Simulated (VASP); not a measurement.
**CaS (Oldhamite): Ca into a neighbouring Ca vacancy**

Aim: the barrier for one hop in CaS (Oldhamite): Ca into a neighbouring Ca vacancy. The start is a cell from a database of measured crystal structures.

Main program and level: VASP 6.6.1; PBE; plane waves and PAW (Ca_pv, S).

The database entry behind the starting cell differs from later determinations by our own check (0.1 to 0.3 % short, probably kX units), so it need not match the best structure at ambient conditions.

## 1. The host crystal

The structure is cubic, space group Fm-3m (No. 225). Conventional cell: a = 5.686 Å, b = 5.686 Å, c = 5.686 Å, α = 90.00°, β = 90.00°, γ = 90.00°. Nearest to Ca lie 6 S at 2.84 Å. S has 6 Ca at 2.84 Å nearest. Farther neighbours and most contacts between anions are not listed.

Coordinates:

```cif
data_structure
_symmetry_space_group_name_H-M 'Fm-3m'
_symmetry_Int_Tables_number 225
_cell_length_a 5.6860
_cell_length_b 5.6860
_cell_length_c 5.6860
_cell_angle_alpha 90.000
_cell_angle_beta 90.000
_cell_angle_gamma 90.000
_cell_volume 183.83
loop_
_atom_site_label
_atom_site_type_symbol
_atom_site_symmetry_multiplicity
_atom_site_Wyckoff_symbol
_atom_site_fract_x
_atom_site_fract_y
_atom_site_fract_z
_atom_site_occupancy
Ca1 Ca 4 a 0.00000 0.00000 0.00000 1
S1 S 4 b 0.50000 0.00000 0.00000 1
```

## 2. Relax the host

First cell and atoms are relaxed at a raised cutoff, so that later runs start from this functional's own cell.

File INCAR:

```
SYSTEM = CaS
PREC = Accurate
ENCUT = 350
EDIFF = 1E-06
NELM = 120
ISMEAR = 0
SIGMA = 0.1
LREAL = .FALSE.
ALGO = Normal
GGA = PE
NBANDS = 13
LORBIT = 11
LWAVE = .FALSE.
LCHARG = .FALSE.
KPAR = 3
IBRION = 2
NSW = 40
ISIF = 3
EDIFFG = -0.02
POTIM = 0.4
```

File POSCAR:

```
CaS
1.0
    0.0000000000      2.8430000000      2.8430000000
    2.8430000000      0.0000000000      2.8430000000
    2.8430000000      2.8430000000      0.0000000000
Ca S
1 1
Direct
    0.0000000000      0.0000000000      0.0000000000
    0.5000000000      0.5000000000      0.5000000000
```

File KPOINTS:

```
Automatic mesh
0
Gamma
6 6 6
0 0 0
```

Potentials, in the order of the species: Ca_pv and S (PBE family, release 64).

Run with:

```console
mpirun -np 3 vasp_std
```

The log of the run:

```text
[banner, memory and clock lines left out]
running    3 mpi-ranks, on    1 nodes
 distrk:  each k-point on    1 cores,    3 groups
 distr:  one band on    1 cores,    1 groups

 POSCAR found type information on POSCAR CaS
 POSCAR found :  2 types and       2 ions
 LDA part: xc-table for (Slater+PW92), standard interpolation
 POSCAR, INCAR and KPOINTS ok, starting setup
 FFT: planning ... GRIDC
 FFT: planning ... GRID_SOFT
 FFT: planning ... GRID
 WAVECAR not read
 entering main loop
       N       E                     dE             d eps       ncg     rms          rms(c)
DAV:   1     0.787454575085E+02    0.78745E+02   -0.41959E+03   436   0.118E+03
DAV:   2    -0.884218261234E+00   -0.79630E+02   -0.76102E+02   416   0.263E+02
DAV:   3    -0.101378143550E+02   -0.92536E+01   -0.90932E+01   546   0.774E+01
DAV:   4    -0.105738804245E+02   -0.43607E+00   -0.43501E+00   547   0.165E+01
DAV:   5    -0.105875363202E+02   -0.13656E-01   -0.13654E-01   651   0.250E+00    0.380E+00
DAV:   6    -0.103579541659E+02    0.22958E+00   -0.57372E-01   625   0.485E+00    0.318E+00
DAV:   7    -0.103641221042E+02   -0.61679E-02   -0.84891E-02   521   0.213E+00    0.168E+00
DAV:   8    -0.103750909611E+02   -0.10969E-01   -0.12285E-02   496   0.177E+00    0.119E-01
DAV:   9    -0.103757598709E+02   -0.66891E-03   -0.96305E-04   608   0.344E-01    0.165E-01
DAV:  10    -0.103758683717E+02   -0.10850E-03   -0.12894E-04   574   0.161E-01    0.642E-02
DAV:  11    -0.103759026098E+02   -0.34238E-04   -0.72509E-05   449   0.846E-02    0.292E-02
DAV:  12    -0.103759039392E+02   -0.13294E-05   -0.40754E-06   668   0.199E-02    0.447E-03
DAV:  13    -0.103759042863E+02   -0.34717E-06   -0.41624E-07   283   0.462E-03
   1 F= -.10375904E+02 E0= -.10375904E+02  d E =-.103759E+02
 curvature:   0.00 expect dE= 0.000E+00 dE for cont linesearch  0.000E+00
 trial: gam= 0.00000 g(F)=  0.446E-63 g(S)=  0.276E-02 ort = 0.000E+00 (trialstep = 0.100E+01)
 search vector abs. value=  0.276E-02
 bond charge predicted
       N       E                     dE             d eps       ncg     rms          rms(c)
DAV:   1    -0.103856475400E+02   -0.97436E-02   -0.23525E-01   451   0.825E+00    0.536E-01
DAV:   2    -0.103792089374E+02    0.64386E-02   -0.14282E-02   517   0.126E+00    0.274E-01
DAV:   3    -0.103774318941E+02    0.17770E-02   -0.53114E-03   532   0.930E-01    0.134E-01
DAV:   4    -0.103773737415E+02    0.58153E-04   -0.15464E-04   651   0.129E-01    0.103E-01
DAV:   5    -0.103773384833E+02    0.35258E-04   -0.29158E-05   641   0.999E-02    0.322E-02
DAV:   6    -0.103773346127E+02    0.38706E-05   -0.90399E-06   616   0.274E-02    0.706E-03
DAV:   7    -0.103773348140E+02   -0.20130E-06   -0.23070E-07   263   0.476E-03
   2 F= -.10377335E+02 E0= -.10377335E+02  d E =-.143053E-02
 trial-energy change:   -0.001431  1 .order   -0.001444   -0.002764   -0.000124
 step:   1.0487(harm=  1.0471)  dis= 0.00000  next Energy=   -10.377338 (dE=-0.143E-02)
 reached required accuracy - stopping structural energy minimisation
```

It took 7.8 s on 3 MPI ranks of AMD EPYC 7R43, shared host; peak memory 0.37 GiB; 21 s of CPU time.

The logs omit lines about the potential files and the build; timing stands in the text.

From OUTCAR (step 2):

```text
ion  position               nearest neighbor table
   1  0.000  0.000  0.000-   2 2.84   2 2.84   2 2.84   2 2.84   2 2.84   2 2.84
   2  0.500  0.500  0.500-   1 2.84   1 2.84   1 2.84   1 2.84   1 2.84   1 2.84

  LATTYP: Found a face centered cubic cell.
 ALAT       =     5.6860000000

 Subroutine GETGRP returns: Found 48 space group operations
 (whereof 48 operations were pure point group operations)

The static configuration has the point symmetry O_h .

 Found     16 irreducible k-points:

   k-points           NKPTS =     16   k-points in BZ     NKDIM =     16   number of bands    NBANDS=     13

   dimension x,y,z NGX =    28 NGY =   28 NGZ =   28
   dimension x,y,z NGXF=    56 NGYF=   56 NGZF=   56

   ENCUT  =  350.0 eV  25.72 Ry    5.07 a.u.   6.13  6.13  6.13*2*pi/ulx,y,z

   NELECT =      14.0000    total number of electrons

 k-points in reciprocal lattice and weights: Automatic mesh
   0.00000000  0.00000000  0.00000000       0.005
   0.16666667  0.00000000  0.00000000       0.037
   0.33333333  0.00000000  0.00000000       0.037
   0.50000000  0.00000000  0.00000000       0.019
   0.16666667  0.16666667  0.00000000       0.028
   0.33333333  0.16666667  0.00000000       0.111
   0.50000000  0.16666667  0.00000000       0.111
  -0.33333333  0.16666667  0.00000000       0.111
  -0.16666667  0.16666667  0.00000000       0.056
[...]
-0.33333333  0.33333333  0.16666667       0.111
  -0.33333333  0.50000000  0.16666667       0.056

 average (electrostatic) potential at core
       1 -46.2935       2 -86.6352

 E-fermi :   3.2872

 k-point     1 :       0.0000    0.0000    0.0000
  band No.  band energies     occupation
    ...
      3     -17.3146      2.00000
      4      -8.4319      2.00000
      5       2.8759      2.00000
      6       2.8759      2.00000
      7       2.8759      2.00000
      8       6.9736      0.00000
      9       7.0442      0.00000
     10       7.0442      0.00000
     11       7.0442      0.00000
     12       7.6368      0.00000
    ...

 k-point     2 :       0.1667    0.0000    0.0000
  band No.  band energies     occupation
    ...
      3     -17.3178      2.00000
      4      -8.2494      2.00000
      5       1.8401      2.00000
      6       2.5160      2.00000
      7       2.5160      2.00000
      8       7.0450      0.00000
      9       7.4296      0.00000
     10       7.4296      0.00000
     11       8.2040      0.00000
     12       8.3263      0.00000
    ...

 k-point     3 :       0.3333    0.0000    0.0000
  band No.  band energies     occupation
    ...
      3     -17.3242      2.00000
      4      -7.8540      2.00000
      5       0.4066      2.00000
      6       1.9647      2.00000
      7       1.9647      2.00000
      8       7.4026      0.00000
      9       8.3484      0.00000
     10       8.3484      0.00000
     11       9.5004      0.00000
     12       9.8166      0.00000
    ...

  Total        0.0098365      0.0098365      0.0098365     -0.0000000      0.0000000     -0.0000000
  in kB        0.3386149      0.3386149      0.3386149     -0.0000000      0.0000000     -0.0000000
  external PRESSURE =       0.3386149 kB  Pullay stress =       0.0000000 kB

  energy-cutoff  :      350.00
  volume of cell :       46.54
      direct lattice vectors                 reciprocal lattice vectors
     0.000000000  2.854988327  2.854988327    -0.175132065  0.175132065  0.175132065
     2.854988327  0.000000000  2.854988327     0.175132065 -0.175132065  0.175132065
     2.854988327  2.854988327  0.000000000     0.175132065  0.175132065 -0.175132065

 POSITION                                       TOTAL-FORCE (eV/Angst)
 -----------------------------------------------------------------------------------
      2.85499      5.70998      2.85499         0.000000     -0.000000     -0.000000
      2.85499      2.85499      2.85499        -0.000000      0.000000      0.000000
 -----------------------------------------------------------------------------------
    total drift:                                0.000000      0.000000      0.000000

  FREE ENERGIE OF THE ION-ELECTRON SYSTEM (eV)
  ---------------------------------------------------
  free  energy   TOTEN  =       -10.3773348140 eV

  energy  without entropy=      -10.3773348140  energy(sigma->0) =      -10.37733481

 reached required accuracy - stopping structural energy minimisation

 total charge
# of ion       s       p       d       tot
------------------------------------------
    1        0.192   6.176   0.485   6.853
    2        1.313   2.471   0.000   3.785
--------------------------------------------------
tot          1.505   8.647   0.485  10.637

[... 3 further parts left out ...]
```

CONTCAR:

```
CaS
   1.00000000000000
     0.0000000000000000    2.8549883268681624    2.8549883268681624
     2.8549883268681624    0.0000000000000000    2.8549883268681624
     2.8549883268681624    2.8549883268681624    0.0000000000000000
  Ca              S
     1     1
Direct
     1.0000000000000000    0.0000000000000000    1.0000000000000000
     0.5000000000000000    0.5000000000000000    0.5000000000000000
```

The gap is read on the k-mesh alone, so it is an upper bound where the band edges lie off the mesh. The run keeps the 48 symmetry operations of its start, so it cannot find a distortion of lower symmetry.

The steps of the relaxation:

```csv
step,energy less that of the first step (eV),largest force (eV/Å),pressure (GPa),volume (Å³)
1,0.0000,0.0000,0.76,45.96
2,-0.0014,0.0000,0.03,46.54
```

```csv
"conventional cell, symmetrised",before,after,change
a (Å),5.686,5.710,+0.4 %
b (Å),5.686,5.710,+0.4 %
c (Å),5.686,5.710,+0.4 %
volume (Å³/atom),22.98,23.27,+1.3 %
```

Final coordinates:

```xyz
2
Lattice="0.0000 2.8550 2.8550 2.8550 0.0000 2.8550 2.8550 2.8550 0.0000" Properties=species:S:1:pos:R:3 pbc="T T T"
Ca    0.0000    0.0000    0.0000
S     2.8550    2.8550    2.8550
```

Numbers from this step:

```
electronic cycles                               : 20
electrons                                       : 14
free energy (TOTEN)                             : -10.38 eV
Fermi energy                                    : 3.287 eV
labelled metallic, from the levels on this mesh : no
gap on the k-mesh                               : 2.376 eV
least direct gap on the k-mesh                  : 3.181 eV
```

The run ended after 2 ionic steps, 0.001 eV below its first step, once forces and stress met EDIFFG = -0.02.

[end of part 1 of 4]

[Lines on the potential files, build, host, timing and source positions are cut from VASP's logs without a mark.]

[Logs are printed without paths, hosts, clocks, repeated set-up lines and the standing remarks that a program may print on its own settings, such as how far it seeks lower states.]

[Hosts, paths, dates, database ids (printed as entryN), source tags and the programs' standing remarks are cut or masked in the printed files.]

[Runs that stopped without an error message from VASP are left out.]
